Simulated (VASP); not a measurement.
# TiRh (P4/mmm) in VASP: a series of runs

Runs on TiRh. Level: PBEsol. Tasks: single point, relaxation of cell and atoms.

All numbers are computed with VASP 6.6.1; they aren't measurements. Logs are shortened: lines on timing, memory, paths and dates and some standing lists are left out, and cuts for length are marked.

### Step 1. The cell of the first run

Symmetry: P4/mmm, No. 123, tetragonal system. The conventional cell has a = 2.928 Å, b = 2.928 Å, c = 3.367 Å, α = 90.00°, β = 90.00°, γ = 90.00°. Ti (site symmetry 4/mmm) has 8 Rh at 2.67 Å and 6 Ti at 2.93 to 3.37 Å within 3.5 Å. Rh (site symmetry 4/mmm) has 8 Ti at 2.67 Å and 6 Rh at 2.93 to 3.37 Å within 3.5 Å.

### Step 2. Single point, PBEsol

File INCAR:

```
PREC     = Accurate       # precision mode
ENCUT    = 520            # plane-wave cutoff, eV
EDIFF    = 1E-7           # SCF threshold, eV
ISMEAR   = 1              # smearing method
SIGMA    = 0.05           # smearing width, eV
LREAL    = False          # projectors in reciprocal space
LASPH    = True           # aspherical terms in the spheres
NELM     = 80             # most SCF steps
ALGO     = Normal         # electronic algorithm
ISIF     = 2              # what is computed and relaxed
LWAVE    = False          # write WAVECAR
LCHARG   = True           # write CHGCAR
GGA      = PS             # functional
LELF     = True           # ELF
LVHAR    = True         
NBANDS   = 20             # bands
```

File KPOINTS:

```
Automatic mesh
0
Gamma
  14 14 12
```

File POSCAR:

```
TiRh
1.0
    2.9275228772      0.0000000000      0.0000000000
    0.0000000000      2.9275228772      0.0000000000
    0.0000000000      0.0000000000      3.3667494477
Ti Rh
1 1
Direct
    0.5000000000      0.5000000000      0.5000000000
    0.0000000000      0.0000000000      0.0000000000
```

Potentials or basis: VASP PAW PBE potentials, release 64 (Ti_sv, Rh_pv).

On the command line:

```console
$ cat potpaw_PBE.64/Ti_sv/POTCAR potpaw_PBE.64/Rh_pv/POTCAR > POTCAR
$ mpirun -np 1 vasp_std > vasp.out
```

OUTCAR:

```text
PREC = Accurate
   ENCUT = 520
   EDIFF = 1E-7
   ISMEAR = 1
   LREAL = False
   LASPH = True
   NELM = 80
   ISIF = 2
   GGA = PS

 ion  position               nearest neighbor table
   1  0.500  0.500  0.500-   2 2.67   2 2.67   2 2.67   2 2.67   2 2.67   2 2.67   2 2.67   2 2.67

   2  0.000  0.000  0.000-   1 2.67   1 2.67   1 2.67   1 2.67   1 2.67   1 2.67   1 2.67   1 2.67

  LATTYP: Found a simple tetragonal cell.
 ALAT       =     2.9275228772
 C/A-ratio  =     1.1500335229

  Lattice vectors:

 A1 = (   2.9275228772,   0.0000000000,   0.0000000000)
 A2 = (   0.0000000000,   2.9275228772,   0.0000000000)
 A3 = (   0.0000000000,   0.0000000000,   3.3667494477)

Analysis of symmetry for initial positions (statically):
=====================================================================
 Subroutine PRICEL returns:
 Original cell was already a primitive cell.

 Routine SETGRP: Setting up the symmetry group for a
 simple tetragonal supercell.

 Subroutine GETGRP returns: Found 16 space group operations
 (whereof 16 operations were pure point group operations)
 out of a pool of 16 trial point group operations.

The static configuration has the point symmetry D_4h.

Analysis of symmetry for dynamics (positions and initial velocities):
=====================================================================
 Subroutine PRICEL returns:
 Original cell was already a primitive cell.

 Routine SETGRP: Setting up the symmetry group for a
 simple tetragonal supercell.

 Subroutine GETGRP returns: Found 16 space group operations
 (whereof 16 operations were pure point group operations)
 out of a pool of 16 trial point group operations.

The dynamic configuration has the point symmetry D_4h.

 Subroutine INISYM returns: Found 16 space group operations
 (whereof 16 operations are pure point group operations),
 and found     1 'primitive' translations

----------------------------------------------------------------------------------------

                                     Primitive cell

  volume of cell :      28.8544

  direct lattice vectors                    reciprocal lattice vectors
     2.927522877  0.000000000  0.000000000     0.341585717  0.000000000  0.000000000
[... 74 lines left out ...]
   NGX,Y,Z   is equivalent  to a cutoff of  13.63, 13.63, 13.83 a.u.
   NGXF,Y,Z  is equivalent  to a cutoff of  27.26, 27.26, 27.65 a.u.
 SYSTEM =  unknown system
   PREC   = accura    normal or accurate (medium, high low for compatibility)
   ISTART =      0    job   : 0-new  1-cont  2-samecut
   ICHARG =      2    charge: 1-file 2-atom 10-const
   ISPIN  =      1    spin polarized calculation?
   LNONCOLLINEAR =      F non collinear calculations
   LSORBIT =      F    spin-orbit coupling
   LASPH  =      T    aspherical Exc in radial PAW
   ENCUT  =  520.0 eV  38.22 Ry    6.18 a.u.   5.44  5.44  6.26*2*pi/ulx,y,z
   NELM   =     80;   NELMIN=  2; NELMDL= -5     # of ELM steps
   EDIFF  = 0.1E-06   stopping-criterion for ELM
   LREAL  =      F    real-space projection
   EDIFFG = 0.1E-05   stopping-criterion for IOM
   NSW    =      0    number of steps for IOM
   IBRION =     -1    ionic relax: 0-MD 1-quasi-New 2-CG
   NFREE  =      0    steps in history (QN), initial steepest desc. (CG)
   ISIF   =      2    stress and relaxation
   ISYM   =      2    0-nonsym 1-usesym 2-fastsym
   POTIM  = 0.5000    time-step for ionic-motion
   TEBEG  =    0.0;   TEEND  =   0.0 temperature during run
   PSTRESS=    0.0 pullay stress
   NELECT =      27.0000    total number of electrons
   NUPDOWN=      -1.0000    fix difference up-down
   EMIN   =  10.00;   EMAX   =-10.00  energy-range for DOS
   EFERMI =   0.00;   METHOD = LEGACY
   ISMEAR =     1;   SIGMA  =   0.05  broadening in eV -4-tet -1-fermi 0-gaus
   EFERMI_NEDOS =   21; number of points for ismear=-14 and -15
   IALGO  =     38    algorithm
   IMIX   =      4    mixing-type and parameters
     AMIX     =   0.40;   BMIX     =  1.00
     AMIX_MAG =   1.60;   BMIX_MAG =  1.00
  volume/ion in A,a.u.               =      14.43        97.36
  Fermi-wavevector in a.u.,A,eV,Ry     =   1.601249  3.025922 34.885329  2.563999
  Thomas-Fermi vector in A             =   2.698257
   LORBIT       =      0    0 simple, 1 ext, 2 COOP (PROOUT), +10 PAW based schemes
   GGA     = PS    functional components
   LHFCALC =     F    Hartree Fock is set to
   AEXX    =    0.0000 exact exchange contribution
   IVDW    =     0    specifies the selected vdW correction
   LEPSILON=     F    determine dielectric tensor
   LRPA    =     F    only Hartree local field effects (RPA)
 non-spin polarized calculation
 Methfessel and Paxton  Order N= 1 SIGMA  =   0.05
  energy-cutoff  :      520.00
  volume of cell :       28.85
 maximum number of plane-waves:       797
 NGX is ok and might be reduce to    24
   NGX = 11   NGY = 11   NGZ = 13

 number of electron      27.0000007 magnetization

 Free energy of the ion-electron system (eV)
  ---------------------------------------------------
  ext. energy  EPLUGINS =         0.00000000
  ---------------------------------------------------
  free energy    TOTEN  =       -17.96200669 eV

  energy without entropy =      -17.96185837  energy(sigma->0) =      -17.96195725

 E-fermi :  11.0708     XC(G=0): -13.2353

 val. band max:       11.0683042943   @ k =   0.4286   0.4286   0.5000
 cond. band min:      11.0738720582   @ k =   0.4286   0.0714   0.2500
 fundamental gap:      0.0055677639
 Fermi energy:        11.0708402895

 k-point     1 :       0.0000    0.0000    0.0000
  band No.  band energies     occupation
      1     -46.0803      2.00000
      2     -35.6938      2.00000
      3     -35.6432      2.00000
      4     -35.6432      2.00000
      5     -22.3791      2.00000
      6     -22.2363      2.00000
[... 541 lines left out ...]
     19      16.6093      0.00000
     20      22.4403      0.00000

 [... further k-points ...]
[... 5 lines left out ...]
  --------------------------------------------------------------------------------------
  -------------------------------------------------------------------------------------
  Total       -0.0205196     -0.0205196     -0.0021256      0.0000000      0.0000000      0.0000000
  in kB       -1.1393800     -1.1393800     -0.1180253      0.0000000      0.0000000      0.0000000
  external PRESSURE =      -0.7989284 kB  Pullay stress =       0.0000000 kB

 VOLUME and BASIS-vectors are now :
 -----------------------------------------------------------------------------
  energy-cutoff  :      520.00
  volume of cell :       28.85
      direct lattice vectors                 reciprocal lattice vectors
     2.927522877  0.000000000  0.000000000     0.341585717  0.000000000  0.000000000
     0.000000000  2.927522877  0.000000000     0.000000000  0.341585717  0.000000000
     0.000000000  0.000000000  3.366749448     0.000000000  0.000000000  0.297022400

 POSITION                                       TOTAL-FORCE (eV/Angst)
 -----------------------------------------------------------------------------------
      1.46376      1.46376      1.68337         0.000000      0.000000      0.000000
      0.00000      0.00000      0.00000         0.000000      0.000000      0.000000
 -----------------------------------------------------------------------------------
    total drift:                                0.000000      0.000000     -0.000000

  FREE ENERGIE OF THE ION-ELECTRON SYSTEM (eV)
  ---------------------------------------------------
  free  energy   TOTEN  =       -17.9620066881 eV

  energy  without entropy=      -17.9618583661  energy(sigma->0) =      -17.96195725
```

OSZICAR:

```text
N       E                     dE             d eps       ncg     rms          rms(c)
DAV:   1     0.299740790526E+03    0.29974E+03   -0.14888E+04 10104   0.161E+03
DAV:   2    -0.808898239499E+00   -0.30055E+03   -0.29205E+03 10552   0.476E+02
DAV:   3    -0.195603043188E+02   -0.18751E+02   -0.18426E+02 16912   0.110E+02
DAV:   4    -0.202084013229E+02   -0.64810E+00   -0.64603E+00 12024   0.159E+01
DAV:   5    -0.202270988693E+02   -0.18698E-01   -0.18697E-01 13172   0.228E+00    0.132E+01
DAV:   6    -0.186999490337E+02    0.15271E+01   -0.96660E+00 10572   0.303E+01    0.915E+00
DAV:   7    -0.182370983920E+02    0.46285E+00   -0.91818E+00 10964   0.212E+01    0.423E+00
DAV:   8    -0.179577073073E+02    0.27939E+00   -0.11225E+00 11908   0.875E+00    0.137E+00
DAV:   9    -0.179612006714E+02   -0.34934E-02   -0.41146E-02 11612   0.174E+00    0.570E-01
DAV:  10    -0.179620108616E+02   -0.81019E-03   -0.10106E-02 12508   0.853E-01    0.114E-01
DAV:  11    -0.179620464136E+02   -0.35552E-04   -0.41441E-04 12108   0.164E-01    0.591E-02
DAV:  12    -0.179620080630E+02    0.38351E-04   -0.11938E-04 11616   0.749E-02    0.207E-02
DAV:  13    -0.179620065134E+02    0.15496E-05   -0.10515E-05 11408   0.269E-02    0.659E-03
DAV:  14    -0.179620066966E+02   -0.18328E-06   -0.14035E-06 10940   0.109E-02    0.399E-03
DAV:  15    -0.179620066881E+02    0.85015E-08   -0.50354E-07 11528   0.637E-03
   1 F= -.17962007E+02 E0= -.17961957E+02  d E =-.148322E-03
```

Run time: 47 s. Hardware: 1 thread of Intel Xeon 6975P-C (Granite Rapids), shared host; peak memory 0.26 GiB.

Results:

```
Free energy            : -17.9620 eV
Pressure               : -0.1 GPa
Band gap on the k mesh : zero (an odd number of electrons rules out a gap without spin polarisation)
```

Levels at points of the mesh, in eV from the Fermi level:
```csv
k point,band 10,band 11,band 12,band 13,band 14,band 15,band 16,band 17
"(0.00, 0.00, 0.00)",-5.27,-2.51,-2.51,-1.66,0.23,1.34,2.69,2.82
"(0.50, 0.00, 0.00)",-3.26,-3.22,-2.45,-1.69,-0.97,-0.32,0.69,1.44
"(0.50, 0.50, 0.00)",-4.39,-4.39,-0.30,0.87,1.64,1.64,2.23,3.03
"(0.00, 0.00, 0.50)",-4.00,-2.24,-2.24,-1.35,-1.28,-0.63,0.91,0.91
"(0.50, 0.00, 0.50)",-3.30,-3.14,-1.51,0.25,0.56,0.63,0.69,2.65
"(0.50, 0.50, 0.50)",-3.93,-2.18,-1.57,-1.57,-1.07,-0.28,2.30,3.08
```

Caveat: the PAW data sets were made with another functional, which shifts forces and pressure a little.

### Step 3. Relaxation of cell and atoms, PBEsol

This run uses another cell than the first one, of 14.95 Å³/atom.

File INCAR:

```
SYSTEM = TiRh
ALGO = Normal
EDIFF = 1E-7
EDIFFG = -0.02
ENCUT = 600
GGA = PS
IBRION = 2
ISIF = 3
ISMEAR = 1
LASPH = .True.
LCHARG = .False.
LREAL = .False.
LWAVE = .False.
NELM = 80
NSW = 80
PREC = Accurate
SIGMA = 0.05
```

File KPOINTS:

```
k-points
0
Gamma
  14 14 12
  0 0 0
```

File POSCAR:

```
TiRh
1.0
    2.9880000000      0.0000000000      0.0000000000
    0.0000000000      2.9880000000      0.0000000000
    0.0000000000      0.0000000000      3.3500000000
Ti Rh
1 1
Direct
    0.5000000000      0.5000000000      0.5000000000
    0.0000000000      0.0000000000      0.0000000000
```

Potentials or basis: VASP PAW PBE potentials, release 64 (Ti_sv, Rh_pv).

On the command line:

```console
$ cat potpaw_PBE.64/Ti_sv/POTCAR potpaw_PBE.64/Rh_pv/POTCAR > POTCAR
$ mpirun -np 1 vasp_std > vasp.out
```

OUTCAR:

```text
SYSTEM = TiRh
   EDIFF = 1E-7
   EDIFFG = -0.02
   ENCUT = 600
   GGA = PS
   IBRION = 2
   ISIF = 3
   ISMEAR = 1
   LASPH = .True.
   LREAL = .False.
   NELM = 80
   NSW = 80
   PREC = Accurate

 ion  position               nearest neighbor table
   1  0.500  0.500  0.500-   2 2.70   2 2.70   2 2.70   2 2.70   2 2.70   2 2.70   2 2.70   2 2.70

   2  0.000  0.000  0.000-   1 2.70   1 2.70   1 2.70   1 2.70   1 2.70   1 2.70   1 2.70   1 2.70

  LATTYP: Found a simple tetragonal cell.
 ALAT       =     2.9880000000
 C/A-ratio  =     1.1211512718

  Lattice vectors:

 A1 = (   2.9880000000,   0.0000000000,   0.0000000000)
 A2 = (   0.0000000000,   2.9880000000,   0.0000000000)
 A3 = (   0.0000000000,   0.0000000000,   3.3500000000)

Analysis of symmetry for initial positions (statically):
=====================================================================
 Subroutine PRICEL returns:
 Original cell was already a primitive cell.

 Routine SETGRP: Setting up the symmetry group for a
 simple tetragonal supercell.

 Subroutine GETGRP returns: Found 16 space group operations
 (whereof 16 operations were pure point group operations)
 out of a pool of 16 trial point group operations.

The static configuration has the point symmetry D_4h.

Analysis of symmetry for dynamics (positions and initial velocities):
=====================================================================
 Subroutine PRICEL returns:
 Original cell was already a primitive cell.

 Routine SETGRP: Setting up the symmetry group for a
 simple tetragonal supercell.

 Subroutine GETGRP returns: Found 16 space group operations
 (whereof 16 operations were pure point group operations)
 out of a pool of 16 trial point group operations.

The dynamic configuration has the point symmetry D_4h.
[... 133 lines left out ...]
  energy-cutoff  :      600.00
  volume of cell :       29.91
 maximum number of plane-waves:      1020
 NGX is ok and might be reduce to    24
   NGX = 11   NGY = 11   NGZ = 13

--------------------------------------- Ionic step        1  -------------------------------------------

 number of electron      26.9999994 magnetization

 Free energy of the ion-electron system (eV)
  ---------------------------------------------------
  ext. energy  EPLUGINS =         0.00000000
  ---------------------------------------------------
  free energy    TOTEN  =       -17.93514483 eV

  energy without entropy =      -17.93466028  energy(sigma->0) =      -17.93498331

------------------------ aborting loop because EDIFF is reached ----------------------------------------

  FORCE on cell =-STRESS in cart. coord.  units (eV):
  Direction    XX          YY          ZZ          XY          YZ          ZX
  --------------------------------------------------------------------------------------
  -------------------------------------------------------------------------------------
  Total       -1.3894812     -1.3894812     -1.1018526      0.0000000      0.0000000      0.0000000
  in kB      -74.4315824    -74.4315824    -59.0239260      0.0000000      0.0000000      0.0000000
  external PRESSURE =     -69.2956969 kB  Pullay stress =       0.0000000 kB
[... 89 lines left out ...]
  FREE ENERGIE OF THE ION-ELECTRON SYSTEM (eV)
  ---------------------------------------------------
  free  energy   TOTEN  =       -17.9594370498 eV

  energy  without entropy=      -17.9589363785  energy(sigma->0) =      -17.95927016

[... ionic steps 4 to 7 ...]

--------------------------------------- Ionic step        8  -------------------------------------------

 number of electron      27.0000007 magnetization

------------------------ aborting loop because EDIFF is reached ----------------------------------------
[... 67 lines left out ...]
--------------------------------------- Ionic step       10  -------------------------------------------

 number of electron      27.0000007 magnetization

 Free energy of the ion-electron system (eV)
  ---------------------------------------------------
  ext. energy  EPLUGINS =         0.00000000
  ---------------------------------------------------
  free energy    TOTEN  =       -17.96316248 eV

  energy without entropy =      -17.96302307  energy(sigma->0) =      -17.96311601

 E-fermi :  11.0784     XC(G=0): -13.2387

 val. band max:       11.0758994382   @ k =   0.1429   0.1429   0.3333
 cond. band min:      11.0793406057   @ k =   0.4286   0.4286   0.5000
 fundamental gap:      0.0034411675
 Fermi energy:        11.0784337738

 k-point     1 :       0.0000    0.0000    0.0000
  band No.  band energies     occupation
      1     -46.0701      2.00000
      2     -35.6865      2.00000
      3     -35.6353      2.00000
      4     -35.6353      2.00000
      5     -22.3695      2.00000
      6     -22.2262      2.00000
[... 457 lines left out ...]
      4     -35.6629      2.00000
      5     -22.5006      2.00000
      6     -22.3443      2.00000
[... 9 lines left out ...]
     16      12.1417      0.00000
     17      12.6872      0.00000

 [... further k-points ...]
[... 5 lines left out ...]
  --------------------------------------------------------------------------------------
  -------------------------------------------------------------------------------------
  Total        0.0002104      0.0002104      0.0034616      0.0000000      0.0000000      0.0000000
  in kB        0.0116910      0.0116910      0.1923333      0.0000000      0.0000000      0.0000000
  external PRESSURE =       0.0719051 kB  Pullay stress =       0.0000000 kB
[... 17 lines left out ...]
  FREE ENERGIE OF THE ION-ELECTRON SYSTEM (eV)
  ---------------------------------------------------
  free  energy   TOTEN  =       -17.9631624778 eV

  energy  without entropy=      -17.9630230677  energy(sigma->0) =      -17.96311601

 reached required accuracy - stopping structural energy minimisation
```

Run time: 4.7 min. Hardware: 1 thread of Intel Xeon 6975P-C (Granite Rapids), shared host; peak memory 0.3 GiB.

What came out:

| Item | Value |
| --- | --- |
| Free energy | -17.9632 eV |
| Relaxed volume | 14.42 Å³/atom |
| Relaxed cell | a = 2.926 Å, b = 2.926 Å, c = 3.367 Å, α = 90.00°, β = 90.00°, γ = 90.00° |
| Space group after relaxing (to 0.1 Å) | P4/mmm (No. 123) |
| Energy gained by relaxing | 14.0 meV/atom |
| Ionic steps | 10 |
| Pressure after relaxing | 0.0 GPa |
| Band gap on the k mesh | zero (an odd number of electrons rules out a gap without spin polarisation) |

Step by step:
| step | energy change (eV) | largest force (eV/Å) | pressure (GPa) | volume (Å³) |
| --- | --- | --- | --- | --- |
| 1 | 0.0000 | 0.0000 | -6.93 | 29.91 |
| 2 | 0.0428 | 0.0000 | 14.01 | 27.20 |
| 3 | -0.0243 | 0.0000 | -0.02 | 28.85 |
| 4 | -0.0243 | 0.0000 | 0.14 | 28.83 |
| 5 | -0.0265 | 0.0000 | 0.20 | 28.81 |
| 6 | -0.0277 | 0.0000 | 0.31 | 28.79 |
| 7 | -0.0270 | 0.0000 | 0.58 | 28.76 |
| 8 | -0.0280 | 0.0000 | 0.41 | 28.78 |
| 9 | -0.0277 | 0.0000 | -0.88 | 28.96 |
| 10 | -0.0280 | 0.0000 | 0.01 | 28.84 |

Final structure:
```xyz
2
Lattice="2.9264 0.0000 0.0000 0.0000 2.9264 0.0000 0.0000 0.0000 3.3672" Properties=species:S:1:pos:R:3 pbc="T T T"
Ti    1.4632    1.4632    1.6836
Rh    0.0000    0.0000    0.0000
```

Caveat: the PAW data sets were made with another functional, which shifts forces and pressure a little.
